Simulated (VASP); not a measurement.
# BN: Raman and infrared lines, part 4 of 4

Aim: the Raman spectrum of BN from finite differences. The cell has space group Fmm2, a computed entry that need not be the common form of this compound. The start is a computed cell from the Materials Project.

VASP 6.6.1, plane waves and PAW; the level of theory is named at each step.

So far. Step 6 (Dielectric tensor along a mode, mode (cm-1) 1379.54 …): Between the two moves along the mode at 1380 cm⁻¹ the tensors differ most in zx: forward less backward gives +0.2140.

## (7) Dielectric tensor along a mode, mode (cm-1) 1378.91, amplitude 0.05

Level of this step: LDA, displaced atoms; plane waves and PAW (N, B) (VASP).

The same response, for the next move.

INCAR reads:

```
SYSTEM = BN
PREC = Accurate
ENCUT = 520
EDIFF = 1E-08
NELM = 100
ISMEAR = 0
SIGMA = 0.01
LREAL = .FALSE.
ALGO = Normal
GGA = CA
NBANDS = 10
LWAVE = .FALSE.
LCHARG = .FALSE.
KPAR = 2
LEPSILON = .TRUE.
```

POSCAR reads:

```
BN
1.0
    0.0000000000      3.2602802247      2.1559700259
    1.2467957931      0.0000000000      2.1559700259
    1.2467957931      3.2602802247      0.0000000000
N B
1 1
Direct
    0.6645221042      0.6645221042      0.3354778958
    0.0027823018      0.0027823018      0.9972176982
```

KPOINTS reads:

```
Automatic mesh
0
Gamma
12 12 12
0 0 0
```

Potentials, in the order of the species: N and B (PBE family, release 64).

The run is started by

```console
$ mpirun -np 2 vasp_std
```

The log of the run:

```text
[... set-up lines as in an earlier step ...]
 entering main loop
       N       E                     dE             d eps       ncg     rms          rms(c)
DAV:   1     0.114394074126E+02    0.11439E+02   -0.47690E+03  5720   0.756E+02
DAV:   2    -0.202565388841E+02   -0.31696E+02   -0.30202E+02  6652   0.166E+02
DAV:   3    -0.210370196945E+02   -0.78048E+00   -0.77906E+00  6732   0.249E+01
DAV:   4    -0.210392514620E+02   -0.22318E-02   -0.22316E-02  6370   0.143E+00
[...]
DAV:  11    -0.191593398080E+02   -0.21464E-05   -0.70059E-06  6380   0.195E-02    0.145E-02
DAV:  12    -0.191593395752E+02    0.23283E-06   -0.19354E-06  6350   0.958E-03    0.427E-04
DAV:  13    -0.191593395836E+02   -0.84505E-08   -0.52389E-08  6416   0.239E-03
   1 F= -.19159340E+02 E0= -.19159340E+02  d E =-.550041E-16
 Linear response reoptimize wavefunctions to high precision
DAV:   1    -0.191593395845E+02   -0.87118E-09   -0.78340E-10  6418   0.224E-04
DAV:   2    -0.191593395845E+02    0.71623E-11   -0.97714E-12  3202   0.303E-05
 Linear response G [H, r] |phi>, progress :
  Direction:   1
[...]
change of polarisation eV/A/(eV/A) component  2 :     0.080     0.171     0.000
 dielectric tensor                  component  2 :     0.826     2.770     0.000
 Linear response to external field, progress :
  Direction:   3
       N       E                     dE             d eps       ncg     rms          rms(c)
RMM:   1    -0.187381687342E+00   -0.18738E+00   -0.80318E-01 12374   0.208E+00
RMM:   2    -0.192911993949E+00   -0.55303E-02   -0.99907E-04  9096   0.217E-01    0.589E-01
RMM:   3    -0.189261208402E+00    0.36508E-02   -0.21420E-03  9135   0.331E-01    0.342E-01
RMM:   4    -0.193681987691E+00   -0.44208E-02   -0.28447E-03  9248   0.380E-01    0.512E-02
RMM:   5    -0.194611216049E+00   -0.92923E-03   -0.30146E-05  9440   0.455E-02    0.631E-03
RMM:   6    -0.194705353404E+00   -0.94137E-04   -0.34808E-07  9702   0.516E-03    0.317E-03
RMM:   7    -0.194741927153E+00   -0.36574E-04   -0.72836E-08  9476   0.200E-03    0.230E-04
RMM:   8    -0.194743832826E+00   -0.19057E-05   -0.92854E-10  8855   0.166E-04    0.114E-04
RMM:   9    -0.194744366351E+00   -0.53353E-06   -0.53764E-10  8429   0.941E-05    0.771E-06
 change of polarisation eV/A/(eV/A) component  3 :    -0.032    -0.035     0.372
 dielectric tensor                  component  3 :    -0.330    -0.365     4.838
 Born effective charges drift removed
```

Elapsed: 2.2 min, on 2 MPI ranks of AMD EPYC 9R45, shared host; peak memory 0.65 GiB.

Parts of OUTCAR (step 7):

```text
  Total        0.2917271     -0.0031439     -0.2403030      0.0000000      0.0000000      0.0000000
  in kB       26.6663980     -0.2873760    -21.9657920      0.0000000      0.0000000      0.0000000
  external PRESSURE =       1.4710767 kB  Pullay stress =       0.0000000 kB

 POSITION                                       TOTAL-FORCE (eV/Angst)
 -----------------------------------------------------------------------------------
      1.24680      3.26028      2.86538         0.000000      0.000000      0.836501
      1.24680      3.26028      0.01200         0.000000      0.000000     -0.836501
 -----------------------------------------------------------------------------------
    total drift:                                0.000002      0.000011     -0.000012

 MACROSCOPIC STATIC DIELECTRIC TENSOR (including local field effects in DFT)
 ------------------------------------------------------
           5.019788     0.000000     0.000000
           0.000000     2.770237     0.000000
           0.000000     0.000000     4.837654
 ------------------------------------------------------

[... 2 parts as in an earlier step ...]
```

## (8) Dielectric tensor along a mode, mode (cm-1) 1378.91, amplitude -0.05

The same response, for the next move.

INCAR is that of step 7.

POSCAR reads:

```
BN
1.0
    0.0000000000      3.2602802247      2.1559700259
    1.2467957931      0.0000000000      2.1559700259
    1.2467957931      3.2602802247      0.0000000000
N B
1 1
Direct
    0.6686121570      0.6686121570      0.3313878430
   -0.0025165830     -0.0025165830      1.0025165830
```

KPOINTS is that of step 7.

The run is started by

```console
$ mpirun -np 2 vasp_std
```

The log of the run:

```text
[... set-up lines as in an earlier step ...]
 entering main loop
       N       E                     dE             d eps       ncg     rms          rms(c)
DAV:   1     0.114146053810E+02    0.11415E+02   -0.47702E+03  5722   0.756E+02
DAV:   2    -0.202657318224E+02   -0.31680E+02   -0.30276E+02  6734   0.166E+02
DAV:   3    -0.210374915694E+02   -0.77176E+00   -0.77040E+00  6720   0.247E+01
DAV:   4    -0.210397249287E+02   -0.22334E-02   -0.22332E-02  6334   0.143E+00
[...]
DAV:  11    -0.191589709581E+02   -0.21001E-05   -0.69634E-06  6390   0.196E-02    0.143E-02
DAV:  12    -0.191589707288E+02    0.22931E-06   -0.18777E-06  6362   0.946E-03    0.435E-04
DAV:  13    -0.191589707375E+02   -0.87452E-08   -0.51639E-08  6378   0.236E-03
   1 F= -.19158971E+02 E0= -.19158971E+02  d E =-.244712-101
 Linear response reoptimize wavefunctions to high precision
DAV:   1    -0.191589707387E+02   -0.11286E-08   -0.79184E-10  6420   0.227E-04
DAV:   2    -0.191589707386E+02    0.15575E-10   -0.13445E-11  3254   0.350E-05
 Linear response G [H, r] |phi>, progress :
  Direction:   1
[...]
change of polarisation eV/A/(eV/A) component  2 :     0.075     0.170     0.000
 dielectric tensor                  component  2 :     0.770     2.754     0.000
 Linear response to external field, progress :
  Direction:   3
       N       E                     dE             d eps       ncg     rms          rms(c)
RMM:   1    -0.198989242888E+00   -0.19899E+00   -0.88746E-01 12441   0.210E+00
RMM:   2    -0.204579213143E+00   -0.55900E-02   -0.97700E-04  9081   0.208E-01    0.598E-01
RMM:   3    -0.200457242511E+00    0.41220E-02   -0.24773E-03  9167   0.354E-01    0.346E-01
RMM:   4    -0.204950735618E+00   -0.44935E-02   -0.31952E-03  9241   0.400E-01    0.542E-02
RMM:   5    -0.205972012790E+00   -0.10213E-02   -0.32086E-05  9445   0.474E-02    0.680E-03
RMM:   6    -0.206086040804E+00   -0.11403E-03   -0.46376E-07  9692   0.585E-03    0.329E-03
RMM:   7    -0.206125400529E+00   -0.39360E-04   -0.80147E-08  9451   0.211E-03    0.230E-04
RMM:   8    -0.206126792964E+00   -0.13924E-05   -0.81232E-10  8888   0.184E-04    0.118E-04
RMM:   9    -0.206128033017E+00   -0.12401E-05   -0.50750E-10  8487   0.104E-04    0.884E-06
 change of polarisation eV/A/(eV/A) component  3 :    -0.033    -0.036     0.394
 dielectric tensor                  component  3 :    -0.340    -0.372     5.064
 Born effective charges drift removed
```

It took 2.4 min on 2 MPI ranks; peak memory 0.65 GiB; 4.6 min of CPU time.

Parts of OUTCAR (step 8):

```text
  Total       -0.2540590      0.0036562      0.3062717      0.0000000      0.0000000      0.0000000
  in kB      -23.2232043      0.3342046     27.9959017      0.0000000      0.0000000      0.0000000
  external PRESSURE =       1.7023007 kB  Pullay stress =       0.0000000 kB

 POSITION                                       TOTAL-FORCE (eV/Angst)
 -----------------------------------------------------------------------------------
      1.24680      3.26028      2.88302         0.000000      0.000000     -0.891054
      1.24680      3.26028      4.30109         0.000000      0.000000      0.891054
 -----------------------------------------------------------------------------------
    total drift:                                0.000001      0.000012     -0.000086

 MACROSCOPIC STATIC DIELECTRIC TENSOR (including local field effects in DFT)
 ------------------------------------------------------
           4.804743     0.000000     0.000000
           0.000000     2.753836     0.000000
           0.000000     0.000000     5.063796
 ------------------------------------------------------

[... 2 parts as in an earlier step ...]
```

Between the two moves along the mode at 1379 cm⁻¹ the tensors differ most in zz: forward less backward gives -0.2261.

## (9) Dielectric tensor along a mode, mode (cm-1) 761.09, amplitude 0.05

The same response, for the next move.

INCAR is that of step 8.

POSCAR reads:

```
BN
1.0
    0.0000000000      3.2602802247      2.1559700259
    1.2467957931      0.0000000000      2.1559700259
    1.2467957931      3.2602802247      0.0000000000
N B
1 1
Direct
    0.6652146036      0.6679196576      0.3320803424
    0.0018847081     -0.0016189893      1.0016189893
```

KPOINTS is that of step 8.

The run is started by

```console
$ mpirun -np 2 vasp_std
```

The log of the run:

```text
[... set-up lines as in an earlier step ...]
 entering main loop
       N       E                     dE             d eps       ncg     rms          rms(c)
DAV:   1     0.115315661762E+02    0.11532E+02   -0.47542E+03  9744   0.758E+02
DAV:   2    -0.202888889155E+02   -0.31820E+02   -0.30541E+02 11570   0.167E+02
DAV:   3    -0.210397513013E+02   -0.75086E+00   -0.74971E+00 11572   0.246E+01
DAV:   4    -0.210418584787E+02   -0.21072E-02   -0.21071E-02 10844   0.138E+00
[...]
DAV:  11    -0.191652342727E+02   -0.22141E-05   -0.72945E-06 10866   0.197E-02    0.141E-02
DAV:  12    -0.191652339404E+02    0.33229E-06   -0.20690E-06 10794   0.988E-03    0.423E-04
DAV:  13    -0.191652339486E+02   -0.81920E-08   -0.56710E-08 10820   0.247E-03
   1 F= -.19165234E+02 E0= -.19165234E+02  d E =-.315671-112
 Linear response reoptimize wavefunctions to high precision
DAV:   1    -0.191652339494E+02   -0.81343E-09   -0.77076E-10 10830   0.220E-04
DAV:   2    -0.191652339494E+02   -0.84128E-11   -0.57735E-12  5506   0.233E-05
 Linear response G [H, r] |phi>, progress :
  Direction:   1
[...]
change of polarisation eV/A/(eV/A) component  2 :     0.077     0.171     0.001
 dielectric tensor                  component  2 :     0.800     2.765     0.009
 Linear response to external field, progress :
  Direction:   3
       N       E                     dE             d eps       ncg     rms          rms(c)
RMM:   1    -0.192927766159E+00   -0.19293E+00   -0.84331E-01 21351   0.209E+00
RMM:   2    -0.198507422310E+00   -0.55797E-02   -0.99055E-04 15526   0.212E-01    0.593E-01
RMM:   3    -0.194637498426E+00    0.38699E-02   -0.22971E-03 15665   0.342E-01    0.343E-01
RMM:   4    -0.199094751656E+00   -0.44573E-02   -0.30193E-03 15859   0.390E-01    0.525E-02
RMM:   5    -0.200113303132E+00   -0.10186E-02   -0.35417E-05 16120   0.492E-02    0.557E-03
RMM:   6    -0.200164157507E+00   -0.50854E-04   -0.18130E-07 16576   0.361E-03    0.282E-03
RMM:   7    -0.200199868548E+00   -0.35711E-04   -0.55004E-08 16246   0.176E-03    0.232E-04
RMM:   8    -0.200201847935E+00   -0.19794E-05   -0.83229E-10 15330   0.184E-04    0.969E-05
RMM:   9    -0.200200688286E+00    0.11596E-05   -0.43789E-10 14514   0.893E-05    0.779E-06
 change of polarisation eV/A/(eV/A) component  3 :     0.001     0.001     0.382
 dielectric tensor                  component  3 :     0.015     0.009     4.946
 Born effective charges drift removed
```

Elapsed: 4.2 min, on 2 MPI ranks; peak memory 0.92 GiB; 7.4 min of CPU time.

Parts of OUTCAR (step 9):

```text
  Total       -0.0029109     -0.0064321     -0.0028449      0.0000000     -0.0063713      0.0000000
  in kB       -0.2660838     -0.5879522     -0.2600492      0.0000000     -0.5823912      0.0000000
  external PRESSURE =      -0.3713618 kB  Pullay stress =       0.0000000 kB

 POSITION                                       TOTAL-FORCE (eV/Angst)
 -----------------------------------------------------------------------------------
      1.24680      3.25146      2.87420         0.000000      0.263059     -0.000177
      1.24680      0.01142      2.15654         0.000000     -0.263059      0.000177
 -----------------------------------------------------------------------------------
    total drift:                                0.000003      0.000026     -0.000060

 MACROSCOPIC STATIC DIELECTRIC TENSOR (including local field effects in DFT)
 ------------------------------------------------------
           4.913359     0.000000     0.000000
           0.000000     2.765183     0.008943
           0.000000     0.009321     4.946327
 ------------------------------------------------------

[... 2 parts as in an earlier step ...]
```

## (10) Dielectric tensor along a mode, mode (cm-1) 761.09, amplitude -0.05

The same response, for the next move.

INCAR is that of step 9.

POSCAR reads:

```
BN
1.0
    0.0000000000      3.2602802247      2.1559700259
    1.2467957931      0.0000000000      2.1559700259
    1.2467957931      3.2602802247      0.0000000000
N B
1 1
Direct
    0.6679196576      0.6652146036      0.3347853964
   -0.0016189893      0.0018847081      0.9981152919
```

KPOINTS is that of step 9.

The run is started by

```console
$ mpirun -np 2 vasp_std
```

The log of the run:

```text
[... set-up lines as in an earlier step ...]
 entering main loop
       N       E                     dE             d eps       ncg     rms          rms(c)
DAV:   1     0.115567083785E+02    0.11557E+02   -0.47538E+03  9728   0.758E+02
DAV:   2    -0.202840224743E+02   -0.31841E+02   -0.30584E+02 11520   0.167E+02
DAV:   3    -0.210397542288E+02   -0.75573E+00   -0.75452E+00 11622   0.246E+01
DAV:   4    -0.210418572331E+02   -0.21030E-02   -0.21029E-02 10834   0.137E+00
[...]
DAV:  11    -0.191652337689E+02   -0.22097E-05   -0.72738E-06 10896   0.197E-02    0.140E-02
DAV:  12    -0.191652334385E+02    0.33040E-06   -0.20574E-06 10794   0.985E-03    0.422E-04
DAV:  13    -0.191652334467E+02   -0.81889E-08   -0.56351E-08 10812   0.246E-03
   1 F= -.19165233E+02 E0= -.19165233E+02  d E =-.318222-112
 Linear response reoptimize wavefunctions to high precision
DAV:   1    -0.191652334475E+02   -0.81752E-09   -0.76514E-10 10840   0.220E-04
DAV:   2    -0.191652334475E+02   -0.45475E-11   -0.66495E-12  5474   0.232E-05
 Linear response G [H, r] |phi>, progress :
  Direction:   1
[...]
change of polarisation eV/A/(eV/A) component  2 :     0.077     0.171    -0.001
 dielectric tensor                  component  2 :     0.799     2.765    -0.009
 Linear response to external field, progress :
  Direction:   3
       N       E                     dE             d eps       ncg     rms          rms(c)
RMM:   1    -0.192927753143E+00   -0.19293E+00   -0.84331E-01 21351   0.209E+00
RMM:   2    -0.198507532236E+00   -0.55798E-02   -0.99063E-04 15526   0.212E-01    0.593E-01
RMM:   3    -0.194636878405E+00    0.38707E-02   -0.22968E-03 15666   0.342E-01    0.343E-01
RMM:   4    -0.199095924216E+00   -0.44590E-02   -0.30193E-03 15858   0.390E-01    0.525E-02
RMM:   5    -0.200114337368E+00   -0.10184E-02   -0.35413E-05 16118   0.492E-02    0.557E-03
RMM:   6    -0.200167095878E+00   -0.52759E-04   -0.18128E-07 16570   0.361E-03    0.282E-03
RMM:   7    -0.200201777282E+00   -0.34681E-04   -0.54951E-08 16230   0.176E-03    0.232E-04
RMM:   8    -0.200201731884E+00    0.45399E-07   -0.76090E-10 15317   0.183E-04    0.968E-05
RMM:   9    -0.200203344873E+00   -0.16130E-05   -0.37028E-10 14542   0.887E-05    0.778E-06
 change of polarisation eV/A/(eV/A) component  3 :    -0.003    -0.001     0.382
 dielectric tensor                  component  3 :    -0.027    -0.009     4.946
 Born effective charges drift removed
```

Wall time 4.3 min (2 MPI ranks); peak memory 0.92 GiB.

From OUTCAR (step 10):

```text
  Total       -0.0028690     -0.0063588     -0.0028266      0.0000000      0.0063620      0.0000000
  in kB       -0.2622501     -0.5812504     -0.2583750      0.0000000      0.5815382      0.0000000
  external PRESSURE =      -0.3672918 kB  Pullay stress =       0.0000000 kB

 POSITION                                       TOTAL-FORCE (eV/Angst)
 -----------------------------------------------------------------------------------
      1.24680      3.26910      2.87420         0.000000     -0.263064     -0.000169
      1.24680      6.50914      2.15654         0.000000      0.263064      0.000169
 -----------------------------------------------------------------------------------
    total drift:                                0.000000     -0.000034     -0.000044

 MACROSCOPIC STATIC DIELECTRIC TENSOR (including local field effects in DFT)
 ------------------------------------------------------
           4.913361     0.000000     0.000000
           0.000000     2.765183    -0.009408
           0.000000    -0.008858     4.946330
 ------------------------------------------------------

[... 2 parts as in an earlier step ...]
```

Between the two moves along the mode at 761 cm⁻¹ the tensors differ most in yz: forward less backward gives +0.0184.

## (11) Summary

This step: Raman activities from finite differences of the dielectric tensor, LDA; plane waves and PAW (VASP 6.6.1).

No new run; the numbers come from the runs before.

Lines of the Raman spectrum (strongest = 100):

```
position (cm⁻¹)  powder activity 45 a^2 + 7 b^2, relative
            761                                       0.7
           1379                                       100
           1380                                        94
```

Off resonance, transverse modes. Raman, by row:

```
frequency (cm⁻¹)  mean derivative a (Å²/amu^0.5)  anisotropy b² (Å^4/amu)  activity (Å^4/amu)  infrared strength (e²/amu)
            1380                         9.30e-6                    26.73               187.1                        1.19
            1379                         0.02466                    28.49               199.5                       1.185
           761.1                        -2.32e-5                   0.1965               1.376                     0.08865
```

## (12) Summary of results

```yaml
raman_lines_above_2_of_the_strongest: 1380, 1379 cm⁻¹
```

With degenerate and close partners summed, the strongest Raman line lies at 1379 cm⁻¹. Summed alike, the strongest infrared line lies at 1380 cm⁻¹. Without a centre of inversion, modes can be both Raman and infrared active; their longitudinal partners appear in a spectrum too. They weren't computed. Activities are off resonance and without the thermal factor, and their mesh wasn't tested for convergence. Not tabulated here, as repeats of values shown or as unfit to read for their mesh, reference level or band range: gaps (relaxation).

[Lines on the potential files, build, host, timing and source positions are cut from VASP's logs without a mark.]

[Logs are printed without paths, hosts, clocks, repeated set-up lines and the standing remarks that a program may print on its own settings, such as how far it seeks lower states.]

[Hosts, paths, dates, database ids (printed as entryN), source tags and the programs' standing remarks are cut or masked in the printed files.]
